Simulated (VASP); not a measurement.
# CsMg3 (Pmm2) in VASP: a series of runs

Aim: see how the results for CsMg3 move with the level of theory and the settings. Levels: PBE, LDA. Tasks: single point.

All numbers are computed with VASP 6.6.1; they aren't measurements. Logs are shortened: lines on timing, memory, paths and dates and some standing lists are left out, and cuts for length are marked.

### Step 1. The crystal as given

Symmetry: Pmm2, No. 25, orthorhombic system. Conventional cell: a = 3.753 Å, b = 4.901 Å, c = 8.435 Å, α = 90.00°, β = 90.00°, γ = 90.00°. Cs (site symmetry mm2) is surrounded by 2 Cs at 3.75 Å and 6 Mg at 4.05 to 4.09 Å. Mg (site symmetry mm2) has 6 Mg at 3.05 to 3.17 Å as nearest neighbours. Mg (site symmetry mm2) has 4 Mg at 3.05 to 3.15 Å as nearest neighbours. Around Mg (site symmetry mm2) lie 6 Mg at 3.15 to 3.17 Å.

The cell comes from a database or a generator and needn't be the stable form of this composition.

### Step 2. Single point, PBE

INCAR reads:

```
ALGO     = Normal         # electronic algorithm
EDIFF    = 1E-6           # SCF threshold, eV
ENCUT    = 520            # plane-wave cutoff, eV
GGA      = PE             # functional
ISIF     = 2              # what is computed and relaxed
ISMEAR   = 0              # smearing method
LASPH    = True           # aspherical terms in the spheres
LCHARG   = False          # write CHGCAR
LREAL    = False          # projectors in reciprocal space
LWAVE    = False          # write WAVECAR
NBANDS   = 16             # bands
NELM     = 100            # most SCF steps
PREC     = Accurate       # precision mode
SIGMA    = 0.1            # smearing width, eV
```

KPOINTS reads:

```
k-points
0
Gamma
  4 4 2
```

POSCAR reads:

```
CsMg3
1.0
    3.7526040000      0.0000000000      0.0000000000
    0.0000000000      4.9007570000      0.0000000000
    0.0000000000      0.0000000000      8.4345170000
Cs Mg
1 3
Direct
    0.5000000000      0.0000000000      0.1375930000
    0.0000000000      0.0000000000      0.6641890000
    0.0000000000      0.5000000000      0.4491800000
    0.5000000000      0.5000000000      0.7490380000
```

Potentials or basis: VASP PAW PBE potentials, release 64 (Cs_sv, Mg).

Run with:

```
$ cat potpaw_PBE.64/Cs_sv/POTCAR potpaw_PBE.64/Mg/POTCAR > POTCAR
$ mpirun -np 1 vasp_std > vasp.out
```

OUTCAR:

```text
EDIFF = 1E-6
   ENCUT = 520
   GGA = PE
   ISIF = 2
   ISMEAR = 0
   LASPH = True
   LREAL = False
   NELM = 100
   PREC = Accurate

 ion  position               nearest neighbor table
   1  0.500  0.000  0.138-
   2  0.000  0.000  0.664-   3 3.05   3 3.05   4 3.17   4 3.17   4 3.17   4 3.17
   3  0.000  0.500  0.449-   2 3.05   2 3.05   4 3.15   4 3.15
   4  0.500  0.500  0.749-   3 3.15   3 3.15   2 3.17   2 3.17   2 3.17   2 3.17

  LATTYP: Found a simple orthorhombic cell.
 ALAT       =     3.7526040000
 B/A-ratio  =     1.3059616735
 C/A-ratio  =     2.2476437695

  Lattice vectors:

 A1 = (   3.7526040000,   0.0000000000,   0.0000000000)
 A2 = (   0.0000000000,   4.9007570000,   0.0000000000)
 A3 = (   0.0000000000,   0.0000000000,   8.4345170000)

Analysis of symmetry for initial positions (statically):
=====================================================================
 Subroutine PRICEL returns:
 Original cell was already a primitive cell.

 Routine SETGRP: Setting up the symmetry group for a
 simple orthorhombic supercell.

 Subroutine GETGRP returns: Found  4 space group operations
 (whereof  4 operations were pure point group operations)
 out of a pool of  8 trial point group operations.

The static configuration has the point symmetry C_2v.

Analysis of symmetry for dynamics (positions and initial velocities):
=====================================================================
 Subroutine PRICEL returns:
 Original cell was already a primitive cell.

 Routine SETGRP: Setting up the symmetry group for a
 simple orthorhombic supercell.

 Subroutine GETGRP returns: Found  4 space group operations
 (whereof  4 operations were pure point group operations)
 out of a pool of  8 trial point group operations.

The dynamic configuration has the point symmetry C_2v.

 Subroutine INISYM returns: Found  4 space group operations
 (whereof  4 operations are pure point group operations),
 and found     1 'primitive' translations

----------------------------------------------------------------------------------------

                                     Primitive cell

  volume of cell :     155.1158

  direct lattice vectors                    reciprocal lattice vectors
     3.752604000  0.000000000  0.000000000     0.266481622  0.000000000  0.000000000
     0.000000000  4.900757000  0.000000000     0.000000000  0.204050109  0.000000000
     0.000000000  0.000000000  8.434517000     0.000000000  0.000000000  0.118560434

  length of vectors
     3.752604000  4.900757000  8.434517000     0.266481622  0.204050109  0.118560434

  position of ions in fractional coordinates (direct lattice)
     0.500000000  0.000000000  0.137593000
     0.000000000  0.000000000  0.664189000
     0.000000000  0.500000000  0.449180000
     0.500000000  0.500000000  0.749038000

  ion indices of the primitive-cell ions
   primitive index   ion index
                 1           1
                 2           2
                 3           3
                 4           4

----------------------------------------------------------------------------------------

 KPOINTS: k-points

Automatic generation of k-mesh.
 Grid dimensions read from file:
 generate k-points for:    4    4    2

 Generating k-lattice:

  Cartesian coordinates                     Fractional coordinates (reciprocal lattice)
     0.066620405  0.000000000  0.000000000     0.250000000  0.000000000  0.000000000
     0.000000000  0.051012527  0.000000000     0.000000000  0.250000000  0.000000000
     0.000000000  0.000000000  0.059280217     0.000000000  0.000000000  0.500000000

  Length of vectors
     0.066620405  0.051012527  0.059280217

  Shift w.r.t. Gamma in fractional coordinates (k-lattice)
     0.000000000  0.000000000  0.000000000

 Subroutine IBZKPT returns following result:
 ===========================================

 Found     18 irreducible k-points:

 Following reciprocal coordinates:
            Coordinates               Weight
  0.000000  0.000000  0.000000      1.000000
  0.250000  0.000000  0.000000      2.000000
  0.500000  0.000000  0.000000      1.000000
  0.000000  0.250000  0.000000      2.000000
  0.250000  0.250000  0.000000      4.000000
  0.500000  0.250000  0.000000      2.000000
[... 10 lines left out ...]
  0.250000  0.500000  0.500000      2.000000
  0.500000  0.500000  0.500000      1.000000
   k-points           NKPTS =     18   k-points in BZ     NKDIM =     18   number of bands    NBANDS=     16
   number of dos      NEDOS =    301   number of ions     NIONS =      4
   total plane-waves  NPLWV =  64512
   dimension x,y,z NGX =    28 NGY =   36 NGZ =   64
   dimension x,y,z NGXF=    56 NGYF=   72 NGZF=  128
   ions per type =               1   3
   NGX,Y,Z   is equivalent  to a cutoff of  12.40, 12.21, 12.61 a.u.
   NGXF,Y,Z  is equivalent  to a cutoff of  24.81, 24.42, 25.23 a.u.
 SYSTEM =  unknown system
   PREC   = accura    normal or accurate (medium, high low for compatibility)
   ISTART =      0    job   : 0-new  1-cont  2-samecut
   ICHARG =      2    charge: 1-file 2-atom 10-const
   ISPIN  =      1    spin polarized calculation?
   LNONCOLLINEAR =      F non collinear calculations
   LSORBIT =      F    spin-orbit coupling
   LASPH  =      T    aspherical Exc in radial PAW
   ENCUT  =  520.0 eV  38.22 Ry    6.18 a.u.   6.98  9.11 15.68*2*pi/ulx,y,z
   NELM   =    100;   NELMIN=  2; NELMDL= -5     # of ELM steps
   EDIFF  = 0.1E-05   stopping-criterion for ELM
   LREAL  =      F    real-space projection
   EDIFFG = 0.1E-04   stopping-criterion for IOM
   NSW    =      0    number of steps for IOM
   IBRION =     -1    ionic relax: 0-MD 1-quasi-New 2-CG
   NFREE  =      0    steps in history (QN), initial steepest desc. (CG)
   ISIF   =      2    stress and relaxation
   ISYM   =      2    0-nonsym 1-usesym 2-fastsym
   POTIM  = 0.5000    time-step for ionic-motion
   TEBEG  =    0.0;   TEEND  =   0.0 temperature during run
   PSTRESS=    0.0 pullay stress
   NELECT =      15.0000    total number of electrons
   NUPDOWN=      -1.0000    fix difference up-down
   EMIN   =  10.00;   EMAX   =-10.00  energy-range for DOS
   EFERMI =   0.00;   METHOD = LEGACY
   ISMEAR =     0;   SIGMA  =   0.10  broadening in eV -4-tet -1-fermi 0-gaus
   EFERMI_NEDOS =   21; number of points for ismear=-14 and -15
   IALGO  =     38    algorithm
   IMIX   =      4    mixing-type and parameters
     AMIX     =   0.40;   BMIX     =  1.00
     AMIX_MAG =   1.60;   BMIX_MAG =  1.00
  volume/ion in A,a.u.               =      38.78       261.69
  Fermi-wavevector in a.u.,A,eV,Ry     =   0.751427  1.419990  7.682419  0.564642
  Thomas-Fermi vector in A             =   1.848405
   LORBIT       =      0    0 simple, 1 ext, 2 COOP (PROOUT), +10 PAW based schemes
   GGA     = PE    functional components
   LHFCALC =     F    Hartree Fock is set to
   AEXX    =    0.0000 exact exchange contribution
   IVDW    =     0    specifies the selected vdW correction
   LEPSILON=     F    determine dielectric tensor
   LRPA    =     F    only Hartree local field effects (RPA)
 non-spin polarized calculation
 Gauss-broadening in eV      SIGMA  =   0.10
  energy-cutoff  :      520.00
  volume of cell :      155.12
 maximum number of plane-waves:      4204
 NGX is ok and might be reduce to    28
   NGX = 13   NGY = 19   NGZ = 31

 number of electron      15.0000003 magnetization

 Free energy of the ion-electron system (eV)
  ---------------------------------------------------
  ext. energy  EPLUGINS =         0.00000000
  ---------------------------------------------------
  free energy    TOTEN  =        -4.29468507 eV

  energy without entropy =       -4.26979263  energy(sigma->0) =       -4.28223885

 E-fermi :   1.6702     XC(G=0):  -7.3941

 val. band max:        1.6682402177   @ k =   0.5000   0.2500   0.5000
 cond. band min:       1.6756912558   @ k =   0.5000   0.2500   0.0000
 fundamental gap:      0.0074510381
 Fermi energy:         1.6702443531

 k-point     1 :       0.0000    0.0000    0.0000
  band No.  band energies     occupation
      1     -21.5878      2.00000
      2      -8.4356      2.00000
      3      -8.3219      2.00000
      4      -7.6863      2.00000
      5      -4.0476      2.00000
      6      -0.7402      2.00000
[... 8 lines left out ...]
     15       6.5565      0.00000
     16       7.1510      0.00000

 k-point     2 :       0.2500    0.0000    0.0000
  band No.  band energies     occupation
      1     -21.4978      2.00000
      2      -8.5534      2.00000
      3      -8.3062      2.00000
      4      -8.2132      2.00000
      5      -3.3785      2.00000
      6      -0.2349      2.00000
[... 8 lines left out ...]
     15       5.4904      0.00000
     16       5.5849      0.00000

 k-point     3 :       0.5000    0.0000    0.0000
  band No.  band energies     occupation
      1     -21.4040      2.00000
      2      -9.2695      2.00000
      3      -8.1691      2.00000
      4      -8.0989      2.00000
      5      -1.6370      2.00000
      6      -1.1744      2.00000
[... 8 lines left out ...]
     15       5.1689      0.00000
     16       5.3693      0.00000

 k-point     4 :       0.0000    0.2500    0.0000
  band No.  band energies     occupation
      1     -21.5829      2.00000
      2      -8.4513      2.00000
      3      -8.4138      2.00000
      4      -7.6800      2.00000
      5      -3.6580      2.00000
      6      -0.6798      2.00000
[... 8 lines left out ...]
     15       6.2342      0.00000
     16       6.8617      0.00000

 k-point     5 :       0.2500    0.2500    0.0000
  band No.  band energies     occupation
      1     -21.4931      2.00000
      2      -8.5402      2.00000
      3      -8.3277      2.00000
      4      -8.2882      2.00000
      5      -2.9984      2.00000
      6      -0.1100      2.00000
[... 8 lines left out ...]
     15       5.6960      0.00000
     16       5.8710      0.00000

 k-point     6 :       0.5000    0.2500    0.0000
  band No.  band energies     occupation
      1     -21.3997      2.00000
      2      -9.2518      2.00000
      3      -8.1985      2.00000
      4      -8.1551      2.00000
      5      -1.2896      2.00000
      6      -0.7955      2.00000
[... 8 lines left out ...]
     15       5.3744      0.00000
     16       6.0065      0.00000
[... 153 lines left out ...]
 k-point    15 :       0.5000    0.2500    0.5000
  band No.  band energies     occupation
      1     -21.3997      2.00000
      2      -9.2516      2.00000
      3      -8.1984      2.00000
      4      -8.1563      2.00000
      5      -1.3351      2.00000
      6      -0.7066      2.00000
[... 8 lines left out ...]
     15       5.5898      0.00000
     16       5.8310      0.00000

 k-point    16 :       0.0000    0.5000    0.5000
  band No.  band energies     occupation
      1     -21.5779      2.00000
      2      -8.5715      2.00000
      3      -8.3955      2.00000
      4      -7.6736      2.00000
      5      -2.8474      2.00000
      6      -1.9515      2.00000
[... 8 lines left out ...]
     15       7.0898      0.00000
     16       7.1265      0.00000

 k-point    17 :       0.2500    0.5000    0.5000
  band No.  band energies     occupation
      1     -21.4884      2.00000
      2      -8.5254      2.00000
      3      -8.4372      2.00000
      4      -8.2722      2.00000
      5      -2.1979      2.00000
      6      -1.3398      2.00000
[... 8 lines left out ...]
     15       5.5650      0.00000
     16       6.7119      0.00000

 k-point    18 :       0.5000    0.5000    0.5000
  band No.  band energies     occupation
      1     -21.3953      2.00000
      2      -9.2338      2.00000
      3      -8.2939      2.00000
      4      -8.1418      2.00000
      5      -0.5022      2.00000
      6      -0.0046      2.00000
[... 8 lines left out ...]
     15       4.4782      0.00000
     16       4.9964      0.00000

------------------------ aborting loop because EDIFF is reached ----------------------------------------

  FORCE on cell =-STRESS in cart. coord.  units (eV):
  Direction    XX          YY          ZZ          XY          YZ          ZX
  --------------------------------------------------------------------------------------
  -------------------------------------------------------------------------------------
  Total       -1.5749089      0.8895154      0.5557907      0.0000000      0.0000000      0.0000000
  in kB      -16.2670914      9.1877239      5.7407118      0.0000000      0.0000000      0.0000000
  external PRESSURE =      -0.4462186 kB  Pullay stress =       0.0000000 kB

 VOLUME and BASIS-vectors are now :
 -----------------------------------------------------------------------------
  energy-cutoff  :      520.00
  volume of cell :      155.12
      direct lattice vectors                 reciprocal lattice vectors
     3.752604000  0.000000000  0.000000000     0.266481622  0.000000000  0.000000000
     0.000000000  4.900757000  0.000000000     0.000000000  0.204050109  0.000000000
     0.000000000  0.000000000  8.434517000     0.000000000  0.000000000  0.118560434

 POSITION                                       TOTAL-FORCE (eV/Angst)
 -----------------------------------------------------------------------------------
      1.87630      0.00000      1.16053         0.000000      0.000000     -0.014986
      0.00000      0.00000      5.60211         0.000000      0.000000      0.093172
      0.00000      2.45038      3.78862         0.000000      0.000000     -0.250092
      1.87630      2.45038      6.31777         0.000000      0.000000      0.171906
 -----------------------------------------------------------------------------------
    total drift:                               -0.000000      0.000000      0.000058

  FREE ENERGIE OF THE ION-ELECTRON SYSTEM (eV)
  ---------------------------------------------------
  free  energy   TOTEN  =        -4.2946850681 eV

  energy  without entropy=       -4.2697926296  energy(sigma->0) =       -4.28223885
```

It took 13 s on 1 thread of Intel Xeon 6975P-C (Granite Rapids), shared host; peak memory 0.26 GiB.

What came out:

```yaml
Free_energy: -4.2947 eV
Pressure: 0.0 GPa
Largest_force: 0.250 eV/Å
Band_gap_on_the_k_mesh: none (metal or under the smearing width)
```

Forces on the atoms (eV/Å):
```
Cs   0.000  0.000 -0.015
Mg   0.000  0.000  0.093
Mg   0.000  0.000 -0.250
Mg   0.000  0.000  0.172
```

Stress tensor (GPa, compression positive):
```
-1.63  0.00  0.00
 0.00  0.92  0.00
 0.00  0.00  0.57
```

Levels at points of the mesh, in eV from the Fermi level:
| k point | band 4 | band 5 | band 6 | band 7 | band 8 | band 9 | band 10 | band 11 | band 12 | band 13 |
| --- | --- | --- | --- | --- | --- | --- | --- | --- | --- | --- |
| (0.00, 0.00, 0.00) | -9.36 | -5.72 | -2.41 | -1.24 | -0.03 | 0.79 | 1.93 | 2.01 | 2.62 | 3.14 |
| (0.50, 0.00, 0.00) | -9.77 | -3.31 | -2.84 | -0.91 | 0.35 | 1.26 | 1.67 | 1.73 | 2.74 | 2.94 |
| (0.00, 0.50, 0.00) | -9.34 | -4.46 | -3.78 | -1.96 | -0.26 | 0.38 | 1.17 | 2.83 | 3.54 | 4.79 |
| (0.50, 0.50, 0.00) | -9.81 | -2.25 | -1.58 | -1.34 | -1.04 | 0.04 | 0.41 | 0.45 | 1.18 | 3.02 |
| (0.00, 0.00, 0.50) | -9.36 | -5.58 | -3.13 | -0.14 | 0.13 | 0.77 | 1.21 | 1.76 | 2.87 | 3.61 |
| (0.50, 0.00, 0.50) | -9.77 | -3.37 | -2.71 | -0.49 | -0.42 | 1.04 | 1.94 | 2.46 | 2.48 | 2.53 |
| (0.00, 0.50, 0.50) | -9.34 | -4.52 | -3.62 | -1.69 | -1.04 | 0.19 | 1.84 | 2.77 | 3.53 | 5.00 |
| (0.50, 0.50, 0.50) | -9.81 | -2.17 | -1.67 | -1.50 | -0.89 | -0.51 | 0.96 | 1.43 | 1.94 | 2.14 |

Caveat: the k mesh is coarse (spacing up to 0.42 Å⁻¹), so the values aren't converged. The run has no spin-orbit coupling, so splittings on Cs are missing.

(Continued in part 2 of 2.)
